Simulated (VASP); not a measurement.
# Pt3Pb (Pm-3m) in VASP: further runs

Pt3Pb is run at these levels: r2SCAN; tasks: single point.

Program: VASP 6.6.1. These are calculated values, not measurements. Logs are shortened: lines on timing, memory, paths and dates and some standing lists are left out, and cuts for length are marked.

## 1. The cell of the first run

Symmetry: Pm-3m, No. 221, cubic system. Conventional cell: a = 4.010 Å, b = 4.010 Å, c = 4.010 Å, α = 90.00°, β = 90.00°, γ = 90.00°. Pt (site symmetry 4/mmm) has 8 Pt at 2.84 Å and 4 Pb at 2.84 Å within 3.7 Å. Within 3.7 Å of Pb (site symmetry m-3m) lie 12 Pt at 2.84 Å.

## 2. Single point, r2SCAN

Input file POSCAR:

```
Pt3Pb
1.0
    4.0103089100      0.0000000000      0.0000000000
    0.0000000000      4.0103089100      0.0000000000
    0.0000000000      0.0000000000      4.0103089100
Pt Pb
3 1
Direct
    0.0000000000      0.5000000000      0.5000000000
    0.5000000000      0.0000000000      0.5000000000
    0.5000000000      0.5000000000      0.0000000000
    0.0000000000      0.0000000000      0.0000000000
```

Input file INCAR.step1:

```
SYSTEM = Pt3Pb
PREC = Accurate
ENCUT = 520
ISMEAR = -1
SIGMA = 0.1
LREAL = .FALSE.
LASPH = .TRUE.
NELM = 100
NBANDS = 30
GGA = PE
ALGO = Normal
EDIFF = 1E-4
LWAVE = .TRUE.
LCHARG = .FALSE.
```

Input file INCAR.step2:

```
SYSTEM = Pt3Pb
PREC = Accurate
ENCUT = 520
EDIFF = 1E-6
ISMEAR = -1
SIGMA = 0.1
LREAL = .FALSE.
LASPH = .TRUE.
NELM = 100
ALGO = Normal
ISIF = 2
LWAVE = .FALSE.
LCHARG = .FALSE.
METAGGA = R2SCAN
LMIXTAU = .TRUE.
NBANDS = 30
ISTART = 1
```

Input file KPOINTS:

```
Automatic mesh
0
G
  8 8 8
  0 0 0
```

Potentials or basis: VASP PAW PBE potentials, release 64 (Pt, Pb_d).

Command:

```bash
> cat potpaw_PBE.64/Pt/POTCAR potpaw_PBE.64/Pb_d/POTCAR > POTCAR
> cp INCAR.step1 INCAR
> mpirun -np 1 vasp_std > vasp.out
> cp INCAR.step2 INCAR
> mpirun -np 1 vasp_std > vasp.out
```

OUTCAR:

```text
SYSTEM = Pt3Pb
   PREC = Accurate
   ENCUT = 520
   EDIFF = 1E-6
   ISMEAR = -1
   LREAL = .FALSE.
   LASPH = .TRUE.
   NELM = 100
   ISIF = 2
   METAGGA = R2SCAN
   ISTART = 1

 ion  position               nearest neighbor table
   1  0.000  0.500  0.500-   2 2.84   3 2.84   4 2.84   3 2.84   4 2.84   2 2.84   4 2.84   4 2.84
                             2 2.84   3 2.84   3 2.84   2 2.84
   2  0.500  0.000  0.500-   1 2.84   3 2.84   4 2.84   3 2.84   4 2.84   1 2.84   3 2.84   3 2.84
                             1 2.84   4 2.84   4 2.84   1 2.84
   3  0.500  0.500  0.000-   1 2.84   2 2.84   4 2.84   1 2.84   2 2.84   2 2.84   4 2.84   2 2.84
                             1 2.84   4 2.84   1 2.84   4 2.84
   4  0.000  0.000  0.000-   1 2.84   2 2.84   3 2.84   1 2.84   2 2.84   1 2.84   3 2.84   1 2.84
                             2 2.84   3 2.84   2 2.84   3 2.84

  LATTYP: Found a simple cubic cell.
 ALAT       =     4.0103089100

  Lattice vectors:

 A1 = (   4.0103089100,   0.0000000000,   0.0000000000)
 A2 = (   0.0000000000,   4.0103089100,   0.0000000000)
 A3 = (   0.0000000000,   0.0000000000,   4.0103089100)

Analysis of symmetry for initial positions (statically):
=====================================================================
 Subroutine PRICEL returns:
 Original cell was already a primitive cell.

 Routine SETGRP: Setting up the symmetry group for a
 simple cubic supercell.

 Subroutine GETGRP returns: Found 48 space group operations
 (whereof 48 operations were pure point group operations)
 out of a pool of 48 trial point group operations.

The static configuration has the point symmetry O_h .

Analysis of symmetry for dynamics (positions and initial velocities):
=====================================================================
 Subroutine PRICEL returns:
 Original cell was already a primitive cell.

 Routine SETGRP: Setting up the symmetry group for a
 simple cubic supercell.

 Subroutine GETGRP returns: Found 48 space group operations
 (whereof 48 operations were pure point group operations)
 out of a pool of 48 trial point group operations.

The dynamic configuration has the point symmetry O_h .

 Subroutine INISYM returns: Found 48 space group operations
 (whereof 48 operations are pure point group operations),
 and found     1 'primitive' translations

----------------------------------------------------------------------------------------

                                     Primitive cell

  volume of cell :      64.4961

  direct lattice vectors                    reciprocal lattice vectors
     4.010308910  0.000000000  0.000000000     0.249357349  0.000000000  0.000000000
     0.000000000  4.010308910  0.000000000     0.000000000  0.249357349  0.000000000
     0.000000000  0.000000000  4.010308910     0.000000000  0.000000000  0.249357349

  length of vectors
     4.010308910  4.010308910  4.010308910     0.249357349  0.249357349  0.249357349

  position of ions in fractional coordinates (direct lattice)
     0.000000000  0.500000000  0.500000000
     0.500000000  0.000000000  0.500000000
     0.500000000  0.500000000  0.000000000
     0.000000000  0.000000000  0.000000000

  ion indices of the primitive-cell ions
   primitive index   ion index
                 1           1
                 2           2
                 3           3
                 4           4

----------------------------------------------------------------------------------------

 KPOINTS: Automatic mesh

Automatic generation of k-mesh.
 Grid dimensions read from file:
 generate k-points for:    8    8    8

 Generating k-lattice:

  Cartesian coordinates                     Fractional coordinates (reciprocal lattice)
     0.031169669  0.000000000  0.000000000     0.125000000  0.000000000  0.000000000
     0.000000000  0.031169669  0.000000000     0.000000000  0.125000000  0.000000000
     0.000000000  0.000000000  0.031169669     0.000000000  0.000000000  0.125000000

  Length of vectors
     0.031169669  0.031169669  0.031169669

  Shift w.r.t. Gamma in fractional coordinates (k-lattice)
     0.000000000  0.000000000  0.000000000

 Subroutine IBZKPT returns following result:
 ===========================================

 Found     35 irreducible k-points:

 Following reciprocal coordinates:
            Coordinates               Weight
  0.000000  0.000000  0.000000      1.000000
  0.125000  0.000000  0.000000      6.000000
  0.250000  0.000000  0.000000      6.000000
  0.375000  0.000000  0.000000      6.000000
  0.500000  0.000000  0.000000      3.000000
  0.125000  0.125000  0.000000     12.000000
[... 16 lines left out ...]
  0.375000  0.375000  0.125000     24.000000
  0.500000  0.375000  0.125000     24.000000
 [... further k-points ...]
   k-points           NKPTS =     35   k-points in BZ     NKDIM =     35   number of bands    NBANDS=     30
   number of dos      NEDOS =    301   number of ions     NIONS =      4
   total plane-waves  NPLWV =  27000
   dimension x,y,z NGX =    30 NGY =   30 NGZ =   30
   dimension x,y,z NGXF=    60 NGYF=   60 NGZF=   60
   ions per type =               3   1
   NGX,Y,Z   is equivalent  to a cutoff of  12.44, 12.44, 12.44 a.u.
   NGXF,Y,Z  is equivalent  to a cutoff of  24.87, 24.87, 24.87 a.u.
 SYSTEM =  Pt3Pb
   PREC   = accura    normal or accurate (medium, high low for compatibility)
   ISTART =      1    job   : 0-new  1-cont  2-samecut
   ICHARG =      0    charge: 1-file 2-atom 10-const
   ISPIN  =      1    spin polarized calculation?
   LNONCOLLINEAR =      F non collinear calculations
   LSORBIT =      F    spin-orbit coupling
   LASPH  =      T    aspherical Exc in radial PAW
   ENCUT  =  520.0 eV  38.22 Ry    6.18 a.u.   7.46  7.46  7.46*2*pi/ulx,y,z
   NELM   =    100;   NELMIN=  2; NELMDL=  0     # of ELM steps
   EDIFF  = 0.1E-05   stopping-criterion for ELM
   LREAL  =      F    real-space projection
   EDIFFG = 0.1E-04   stopping-criterion for IOM
   NSW    =      0    number of steps for IOM
   IBRION =     -1    ionic relax: 0-MD 1-quasi-New 2-CG
   NFREE  =      0    steps in history (QN), initial steepest desc. (CG)
   ISIF   =      2    stress and relaxation
   ISYM   =      2    0-nonsym 1-usesym 2-fastsym
   POTIM  = 0.5000    time-step for ionic-motion
   TEBEG  =    0.0;   TEEND  =   0.0 temperature during run
   PSTRESS=    0.0 pullay stress
   NELECT =      44.0000    total number of electrons
   NUPDOWN=      -1.0000    fix difference up-down
   EMIN   =  10.00;   EMAX   =-10.00  energy-range for DOS
   EFERMI =   0.00;   METHOD = LEGACY
   ISMEAR =    -1;   SIGMA  =   0.10  broadening in eV -4-tet -1-fermi 0-gaus
   EFERMI_NEDOS =   21; number of points for ismear=-14 and -15
   IALGO  =     38    algorithm
   IMIX   =      4    mixing-type and parameters
     AMIX     =   0.40;   BMIX     =  1.00
     AMIX_MAG =   1.60;   BMIX_MAG =  1.00
  volume/ion in A,a.u.               =      16.12       108.81
  Fermi-wavevector in a.u.,A,eV,Ry     =   1.441168  2.723412 28.258821  2.076965
  Thomas-Fermi vector in A             =   2.559830
   LORBIT       =      0    0 simple, 1 ext, 2 COOP (PROOUT), +10 PAW based schemes
   METAGGA = R2SCAN    functional components
   LHFCALC =     F    Hartree Fock is set to
   AEXX    =    0.0000 exact exchange contribution
   IVDW    =     0    specifies the selected vdW correction
   LEPSILON=     F    determine dielectric tensor
   LRPA    =     F    only Hartree local field effects (RPA)
 non-spin polarized calculation
  energy-cutoff  :      520.00
  volume of cell :       64.50
 maximum number of plane-waves:      1763
 NGX is ok and might be reduce to    30
   NGX = 15   NGY = 15   NGZ = 15

 number of electron      44.0000016 magnetization

 Free energy of the ion-electron system (eV)
  ---------------------------------------------------
  ext. energy  EPLUGINS =         0.00000000
  ---------------------------------------------------
  free energy    TOTEN  =      -211.05839385 eV

  energy without entropy =     -211.02246681  energy(sigma->0) =     -211.04043033

 E-fermi :  11.8875     XC(G=0): -14.3089

 val. band max:       11.7568119944   @ k =   0.1250   0.1250   0.1250
 cond. band min:      11.9206891883   @ k =   0.5000   0.3750   0.3750
 fundamental gap:      0.1638771939
 Fermi energy:        11.8875232509

 k-point     1 :       0.0000    0.0000    0.0000
  band No.  band energies     occupation
      1      -6.3533      2.00000
      2      -6.3533      2.00000
      3      -6.2954      2.00000
      4      -6.2954      2.00000
      5      -6.2954      2.00000
      6      -1.3690      2.00000
[... 22 lines left out ...]
     29      20.2757      0.00000
     30      20.2757      0.00000

 k-point     2 :       0.1250    0.0000    0.0000
  band No.  band energies     occupation
      1      -6.3448      2.00000
      2      -6.3333      2.00000
      3      -6.2935      2.00000
      4      -6.2875      2.00000
      5      -6.2875      2.00000
      6      -1.1906      2.00000
[... 22 lines left out ...]
     29      20.3630      0.00000
     30      21.0745      0.00000

 k-point     3 :       0.2500    0.0000    0.0000
  band No.  band energies     occupation
      1      -6.3243      2.00000
      2      -6.2889      2.00000
      3      -6.2850      2.00000
      4      -6.2681      2.00000
      5      -6.2681      2.00000
      6      -0.6751      2.00000
[... 22 lines left out ...]
     29      19.9121      0.00000
     30      20.8764      0.00000

 k-point     4 :       0.3750    0.0000    0.0000
  band No.  band energies     occupation
      1      -6.3037      2.00000
      2      -6.2843      2.00000
      3      -6.2486      2.00000
      4      -6.2486      2.00000
      5      -6.2367      2.00000
      6       0.0735      2.00000
[... 616 lines left out ...]
     29      22.0918      0.00000
     30      22.4135      0.00000

 k-point    23 :       0.3750    0.3750    0.1250
  band No.  band energies     occupation
      1      -6.3158      2.00000
      2      -6.2630      2.00000
      3      -6.2615      2.00000
      4      -6.2376      2.00000
      5      -6.1618      2.00000
      6       1.0321      2.00000
[... 22 lines left out ...]
     29      21.7465      0.00000
     30      22.9815      0.00000

 k-point    24 :       0.5000    0.3750    0.1250
  band No.  band energies     occupation
      1      -6.3251      2.00000
      2      -6.2619      2.00000
      3      -6.2567      2.00000
      4      -6.2365      2.00000
      5      -6.1477      2.00000
      6       1.2240      2.00000
[... 22 lines left out ...]
     29      20.9490      0.00000
     30      22.7635      0.00000

 [... further k-points ...]
[... 5 lines left out ...]
  --------------------------------------------------------------------------------------
  -------------------------------------------------------------------------------------
  Total        6.0210911      6.0210911      6.0210911      0.0000000      0.0000000     -0.0000000
  in kB      149.5726874    149.5726874    149.5726874      0.0000000      0.0000000     -0.0000000
  external PRESSURE =     149.5726874 kB  Pullay stress =       0.0000000 kB

 VOLUME and BASIS-vectors are now :
 -----------------------------------------------------------------------------
  energy-cutoff  :      520.00
  volume of cell :       64.50
      direct lattice vectors                 reciprocal lattice vectors
     4.010308910  0.000000000  0.000000000     0.249357349  0.000000000  0.000000000
     0.000000000  4.010308910  0.000000000     0.000000000  0.249357349  0.000000000
     0.000000000  0.000000000  4.010308910     0.000000000  0.000000000  0.249357349

 POSITION                                       TOTAL-FORCE (eV/Angst)
 -----------------------------------------------------------------------------------
      0.00000      2.00515      2.00515         0.000000      0.000000      0.000000
      2.00515      0.00000      2.00515         0.000000      0.000000      0.000000
      2.00515      2.00515      0.00000         0.000000      0.000000      0.000000
      0.00000      0.00000      0.00000         0.000000      0.000000      0.000000
 -----------------------------------------------------------------------------------
    total drift:                                0.000000      0.000000     -0.000000

  FREE ENERGIE OF THE ION-ELECTRON SYSTEM (eV)
  ---------------------------------------------------
  free  energy   TOTEN  =      -211.0583938476 eV

  energy  without entropy=     -211.0224668088  energy(sigma->0) =     -211.04043033
```

It took 2.7 min on 1 thread of Intel Xeon Platinum 8375C at 2.90GHz (Ice Lake), shared host; peak memory 0.2 GiB.

What came out:

| Property | Result |
| --- | --- |
| Free energy | -211.0584 eV |
| Pressure | 15.0 GPa |
| Band gap on the k mesh | zero (bands 22 and 23 overlap by 0.50 eV) |

Levels at points of the mesh, in eV from the Fermi level:
| k point | band 19 | band 20 | band 21 | band 22 | band 23 | band 24 | band 25 | band 26 |
| --- | --- | --- | --- | --- | --- | --- | --- | --- |
| (0.00, 0.00, 0.00) | -1.14 | -1.14 | -0.55 | 0.09 | 0.09 | 0.09 | 1.97 | 6.74 |
| (0.50, 0.00, 0.00) | -2.65 | -2.60 | -1.31 | 0.09 | 1.41 | 4.42 | 4.42 | 5.94 |
| (0.50, 0.50, 0.00) | -2.47 | -2.31 | -2.03 | -1.68 | 0.93 | 0.93 | 5.29 | 7.60 |
| (0.50, 0.50, 0.50) | -2.17 | -2.17 | -0.77 | -0.41 | -0.41 | -0.41 | 0.12 | 3.90 |

Caveat: the cell stands under pressure; the PAW data sets were made with another functional, which shifts forces and pressure a little; spin-orbit coupling is left out, which moves the levels of the heavy elements.

(Continued in part 2 of 2.)

The gap in the log of VASP goes by the Fermi energy; the results here count the filled bands.